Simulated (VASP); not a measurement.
# SbPd (P6_3/mmc) in VASP: further runs, part 2 of 2

VASP 6.6.1. Earlier steps stand in the parts before.

## (3) Relaxation of cell and atoms, PBEsol

INCAR reads:

```
SYSTEM = SbPd
PREC = Accurate
ENCUT = 600
EDIFF = 1E-6
ISMEAR = -1
SIGMA = 0.05
LREAL = .FALSE.
LASPH = .TRUE.
NELM = 60
ALGO = Normal
ISIF = 3
LWAVE = .FALSE.
LCHARG = .FALSE.
GGA = PS
IBRION = 2
NSW = 80
EDIFFG = -0.01
```

KPOINTS reads:

```
Automatic mesh
0
G
  6 6 4
  0 0 0
```

POSCAR reads:

```
SbPd
1.0
    4.0753000000      0.0000000000      0.0000000000
   -2.0376500000      3.5293130000      0.0000000000
    0.0000000000      0.0000000000      5.5910000000
Sb Pd
2 2
Direct
    0.3333333333      0.6666666667      0.2500000000
    0.6666666667      0.3333333333      0.7500000000
    0.0000000000      0.0000000000      0.0000000000
    0.0000000000      0.0000000000      0.5000000000
```

Potentials or basis: VASP PAW PBE potentials, release 64 (Sb, Pd).

Command:

```sh
$ cat potpaw_PBE.64/Sb/POTCAR potpaw_PBE.64/Pd/POTCAR > POTCAR
$ mpirun -np 1 vasp_std > vasp.out
```

OUTCAR:

```text
SYSTEM = SbPd
   PREC = Accurate
   ENCUT = 600
   EDIFF = 1E-6
   ISMEAR = -1
   LREAL = .FALSE.
   LASPH = .TRUE.
   NELM = 60
   ISIF = 3
   GGA = PS
   IBRION = 2
   NSW = 80
   EDIFFG = -0.01

 ion  position               nearest neighbor table
   1  0.333  0.667  0.250-   3 2.74   4 2.74   3 2.74   4 2.74   3 2.74   4 2.74   2 3.65   2 3.65
                             2 3.65   2 3.65   2 3.65   2 3.65
   2  0.667  0.333  0.750-   3 2.74   4 2.74   3 2.74   4 2.74   3 2.74   4 2.74   1 3.65   1 3.65
                             1 3.65   1 3.65   1 3.65   1 3.65
   3  0.000  0.000  0.000-   1 2.74   2 2.74   2 2.74   1 2.74   2 2.74   1 2.74   4 2.80   4 2.80

   4  0.000  0.000  0.500-   1 2.74   2 2.74   2 2.74   1 2.74   2 2.74   1 2.74   3 2.80   3 2.80

  LATTYP: Found a hexagonal cell.
 ALAT       =     4.0753000000
 C/A-ratio  =     1.3719235394

  Lattice vectors:

 A1 = (   4.0753000000,   0.0000000000,   0.0000000000)
 A2 = (  -2.0376500000,   3.5293130000,   0.0000000000)
 A3 = (   0.0000000000,   0.0000000000,   5.5910000000)

Analysis of symmetry for initial positions (statically):
=====================================================================
 Subroutine PRICEL returns:
 Original cell was already a primitive cell.

 Routine SETGRP: Setting up the symmetry group for a
 hexagonal supercell.

 Subroutine GETGRP returns: Found 24 space group operations
 (whereof 12 operations were pure point group operations)
 out of a pool of 24 trial point group operations.

The static configuration has the point symmetry D_3d.
 The point group associated with its full space group is D_6h.

Analysis of symmetry for dynamics (positions and initial velocities):
=====================================================================
 Subroutine PRICEL returns:
 Original cell was already a primitive cell.

 Routine SETGRP: Setting up the symmetry group for a
 hexagonal supercell.

 Subroutine GETGRP returns: Found 24 space group operations
 (whereof 12 operations were pure point group operations)
 out of a pool of 24 trial point group operations.

The dynamic configuration has the point symmetry D_3d.
 The point group associated with its full space group is D_6h.

 Subroutine INISYM returns: Found 24 space group operations
 (whereof 12 operations are pure point group operations),
 and found     1 'primitive' translations

----------------------------------------------------------------------------------------

                                     Primitive cell

  volume of cell :      80.4154

  direct lattice vectors                    reciprocal lattice vectors
     4.075300000  0.000000000  0.000000000     0.245380708  0.141670631  0.000000000
    -2.037650000  3.529313000  0.000000000     0.000000000  0.283341262  0.000000000
     0.000000000  0.000000000  5.591000000     0.000000000  0.000000000  0.178858880

  length of vectors
     4.075300000  4.075299716  5.591000000     0.283341242  0.283341262  0.178858880

  position of ions in fractional coordinates (direct lattice)
     0.333333333  0.666666667  0.250000000
     0.666666667  0.333333333  0.750000000
     0.000000000  0.000000000  0.000000000
     0.000000000  0.000000000  0.500000000

  ion indices of the primitive-cell ions
   primitive index   ion index
                 1           1
                 2           2
                 3           3
                 4           4

----------------------------------------------------------------------------------------

 KPOINTS: Automatic mesh

Automatic generation of k-mesh.
 Grid dimensions read from file:
 generate k-points for:    6    6    4

 Generating k-lattice:

  Cartesian coordinates                     Fractional coordinates (reciprocal lattice)
     0.040896785  0.023611772  0.000000000     0.166666667  0.000000000  0.000000000
     0.000000000  0.047223544  0.000000000     0.000000000  0.166666667  0.000000000
     0.000000000  0.000000000  0.044714720     0.000000000  0.000000000  0.250000000

  Length of vectors
     0.047223540  0.047223544  0.044714720

  Shift w.r.t. Gamma in fractional coordinates (k-lattice)
     0.000000000  0.000000000  0.000000000

 Subroutine IBZKPT returns following result:
 ===========================================

 Found     21 irreducible k-points:

 Following reciprocal coordinates:
            Coordinates               Weight
  0.000000  0.000000  0.000000      1.000000
  0.166667 -0.000000  0.000000      6.000000
  0.333333 -0.000000  0.000000      6.000000
  0.500000  0.000000  0.000000      3.000000
  0.166667  0.166667  0.000000      6.000000
  0.333333  0.166667  0.000000     12.000000
[... 13 lines left out ...]
  0.333333  0.166667  0.500000     12.000000
  0.333333  0.333333  0.500000      2.000000
   k-points           NKPTS =     21   k-points in BZ     NKDIM =     21   number of bands    NBANDS=     19
   number of dos      NEDOS =    301   number of ions     NIONS =      4
   total plane-waves  NPLWV =  62208
   dimension x,y,z NGX =    36 NGY =   36 NGZ =   48
   dimension x,y,z NGXF=    72 NGYF=   72 NGZF=   96
   ions per type =               2   2
   NGX,Y,Z   is equivalent  to a cutoff of  14.69, 14.69, 14.27 a.u.
   NGXF,Y,Z  is equivalent  to a cutoff of  29.37, 29.37, 28.55 a.u.
 SYSTEM =  SbPd
   PREC   = accura    normal or accurate (medium, high low for compatibility)
   ISTART =      0    job   : 0-new  1-cont  2-samecut
   ICHARG =      2    charge: 1-file 2-atom 10-const
   ISPIN  =      1    spin polarized calculation?
   LNONCOLLINEAR =      F non collinear calculations
   LSORBIT =      F    spin-orbit coupling
   LASPH  =      T    aspherical Exc in radial PAW
   ENCUT  =  600.0 eV  44.10 Ry    6.64 a.u.   8.14  8.14 11.17*2*pi/ulx,y,z
   NELM   =     60;   NELMIN=  2; NELMDL= -5     # of ELM steps
   EDIFF  = 0.1E-05   stopping-criterion for ELM
   LREAL  =      F    real-space projection
   EDIFFG = -.1E-01   stopping-criterion for IOM
   NSW    =     80    number of steps for IOM
   IBRION =      2    ionic relax: 0-MD 1-quasi-New 2-CG
   NFREE  =      1    steps in history (QN), initial steepest desc. (CG)
   ISIF   =      3    stress and relaxation
   ISYM   =      2    0-nonsym 1-usesym 2-fastsym
   POTIM  = 0.5000    time-step for ionic-motion
   TEBEG  =    0.0;   TEEND  =   0.0 temperature during run
   PSTRESS=    0.0 pullay stress
   NELECT =      30.0000    total number of electrons
   NUPDOWN=      -1.0000    fix difference up-down
   EMIN   =  10.00;   EMAX   =-10.00  energy-range for DOS
   EFERMI =   0.00;   METHOD = LEGACY
   ISMEAR =    -1;   SIGMA  =   0.05  broadening in eV -4-tet -1-fermi 0-gaus
   EFERMI_NEDOS =   21; number of points for ismear=-14 and -15
   IALGO  =     38    algorithm
   IMIX   =      4    mixing-type and parameters
     AMIX     =   0.40;   BMIX     =  1.00
     AMIX_MAG =   1.60;   BMIX_MAG =  1.00
  volume/ion in A,a.u.               =      20.10       135.67
  Fermi-wavevector in a.u.,A,eV,Ry     =   1.178516  2.227072 18.897133  1.388900
  Thomas-Fermi vector in A             =   2.314844
   LORBIT       =      0    0 simple, 1 ext, 2 COOP (PROOUT), +10 PAW based schemes
   GGA     = PS    functional components
   LHFCALC =     F    Hartree Fock is set to
   AEXX    =    0.0000 exact exchange contribution
   IVDW    =     0    specifies the selected vdW correction
   LEPSILON=     F    determine dielectric tensor
   LRPA    =     F    only Hartree local field effects (RPA)
 conjugate gradient relaxation of ions
 non-spin polarized calculation
  energy-cutoff  :      600.00
  volume of cell :       80.42
 maximum number of plane-waves:      2706
 NGX is ok and might be reduce to    36
   NGX = 17   NGY = 17   NGZ = 23

--------------------------------------- Ionic step        1  -------------------------------------------

 number of electron      29.9999998 magnetization

 Free energy of the ion-electron system (eV)
  ---------------------------------------------------
  ext. energy  EPLUGINS =         0.00000000
  ---------------------------------------------------
  free energy    TOTEN  =       -22.91655971 eV

  energy without entropy =      -22.90554739  energy(sigma->0) =      -22.91105355

------------------------ aborting loop because EDIFF is reached ----------------------------------------

  FORCE on cell =-STRESS in cart. coord.  units (eV):
  Direction    XX          YY          ZZ          XY          YZ          ZX
  --------------------------------------------------------------------------------------
  -------------------------------------------------------------------------------------
  Total        0.0185944      0.0185944      0.0969752      0.0000000      0.0000000     -0.0000000
  in kB        0.3704710      0.3704710      1.9321109      0.0000000      0.0000000     -0.0000000
  external PRESSURE =       0.8910176 kB  Pullay stress =       0.0000000 kB
[... 61 lines left out ...]
  energy  without entropy=      -22.9054404998  energy(sigma->0) =      -22.91100759

--------------------------------------- Ionic step        3  -------------------------------------------

 number of electron      29.9999998 magnetization

 Free energy of the ion-electron system (eV)
  ---------------------------------------------------
  ext. energy  EPLUGINS =         0.00000000
  ---------------------------------------------------
  free energy    TOTEN  =       -22.91659088 eV

  energy without entropy =      -22.90551330  energy(sigma->0) =      -22.91105209

 E-fermi :   9.4485     XC(G=0): -11.4834

 val. band max:        9.4471496107   @ k =   0.3333  -0.0000   0.2500
 cond. band min:       9.5890117878   @ k =   0.3333  -0.0000   0.0000
 fundamental gap:      0.1418621771
 Fermi energy:         9.4484838864

 k-point     1 :       0.0000    0.0000    0.0000
  band No.  band energies     occupation
      1      -2.6929      2.00000
      2       0.6823      2.00000
      3       3.2715      2.00000
      4       4.1905      2.00000
      5       4.1905      2.00000
      6       4.6623      2.00000
[... 11 lines left out ...]
     18      12.6561      0.00000
     19      12.6561      0.00000
[... 469 lines left out ...]
  FREE ENERGIE OF THE ION-ELECTRON SYSTEM (eV)
  ---------------------------------------------------
  free  energy   TOTEN  =       -22.9165908834 eV

  energy  without entropy=      -22.9055132950  energy(sigma->0) =      -22.91105209

 reached required accuracy - stopping structural energy minimisation
```

OSZICAR:

```text
N       E                     dE             d eps       ncg     rms          rms(c)
DAV:   1     0.196865115645E+03    0.19687E+03   -0.13928E+04   798   0.156E+03
DAV:   2    -0.139563483695E+02   -0.21082E+03   -0.20209E+03   901   0.294E+02
DAV:   3    -0.232466678634E+02   -0.92903E+01   -0.89844E+01   941   0.640E+01
[... 20 lines left out ...]
DAV:   1    -0.229167781859E+02   -0.20320E-03   -0.37745E-03   810   0.569E-01    0.950E-02
DAV:   2    -0.229166276263E+02    0.15056E-03   -0.11166E-03   822   0.345E-01    0.406E-02
DAV:   3    -0.229165947463E+02    0.32880E-04   -0.10472E-04   813   0.110E-01    0.155E-02
DAV:   4    -0.229165909803E+02    0.37660E-05   -0.22919E-05   844   0.257E-02    0.454E-03
DAV:   5    -0.229165908834E+02    0.96870E-07   -0.13951E-06   411   0.116E-02
   3 F= -.22916591E+02 E0= -.22911052E+02  d E =-.311744E-04
```

CONTCAR:

```text
SbPd
   1.00000000000000
     4.0757947405777948    0.0000000000000000   -0.0000000000000000
    -2.0378973702888974    3.5297414577891799    0.0000000000000000
     0.0000000000000000    0.0000000000000000    5.5945398528962320
  Sb              Pd
     2     2
Direct
     0.3333333332999970    0.6666666667000030    0.2500000000000000
     0.6666666667000030    0.3333333332999970    0.7500000000000000
     0.0000000000000000    0.0000000000000000    1.0000000000000000
     0.0000000000000000    0.0000000000000000    0.5000000000000000

  0.00000000E+00  0.00000000E+00  0.00000000E+00
  0.00000000E+00  0.00000000E+00  0.00000000E+00
  0.00000000E+00  0.00000000E+00  0.00000000E+00
  0.00000000E+00  0.00000000E+00  0.00000000E+00
```

It took 4.4 min on 1 thread of Intel Xeon 8259CL, shared host; peak memory 0.25 GiB.

Results:

```yaml
Free_energy: -22.9166 eV
Relaxed_volume: 20.12 Å³/atom
Relaxed_cell: a = 4.076 Å, b = 4.076 Å, c = 5.595 Å, α = 90.00°, β = 90.00°, γ = 120.00°
Space_group_after_relaxing_to_0.05_Å: P6_3/mmc (No. 194)
Energy_gained_by_relaxing: 0.0 meV/atom
Ionic_steps: 3
Pressure_after_relaxing: 0.0 GPa
Band_gap_on_the_k_mesh: zero (band 15 reaches 11.79 eV, above the bottom of band 16 at 7.69 eV)
```

Stress tensor (GPa, compression positive):
```
-0.07  0.00  0.00
 0.00 -0.07  0.00
 0.00  0.00  0.04
```

Final structure:
```
Sb Pd
1.0
     4.07579    0.00000    0.00000
    -2.03790    3.52974    0.00000
     0.00000    0.00000    5.59454
Sb Pd
2 2
Direct
  0.33333 0.66667 0.25000
  0.66667 0.33333 0.75000
  0.00000 0.00000 0.00000
  0.00000 0.00000 0.50000
```

Levels at points of the mesh, in eV from the Fermi level:
| k point | band 13 | band 14 | band 15 | band 16 | band 17 | band 18 |
| --- | --- | --- | --- | --- | --- | --- |
| (0.00, 0.00, 0.00) | -0.09 | 0.61 | 0.61 | 2.69 | 3.11 | 3.21 |
| (0.50, 0.00, 0.00) | -2.34 | -2.30 | -2.29 | -0.69 | 1.58 | 4.05 |
| (0.00, 0.00, 0.50) | -0.50 | -0.50 | 2.34 | 2.34 | 2.34 | 2.34 |
| (0.50, 0.00, 0.50) | -2.70 | -2.70 | 0.48 | 0.48 | 1.88 | 1.88 |

Caveat: the PAW data sets were made with another functional, which shifts forces and pressure a little; spin-orbit coupling is left out, which moves the levels of the heavy elements.
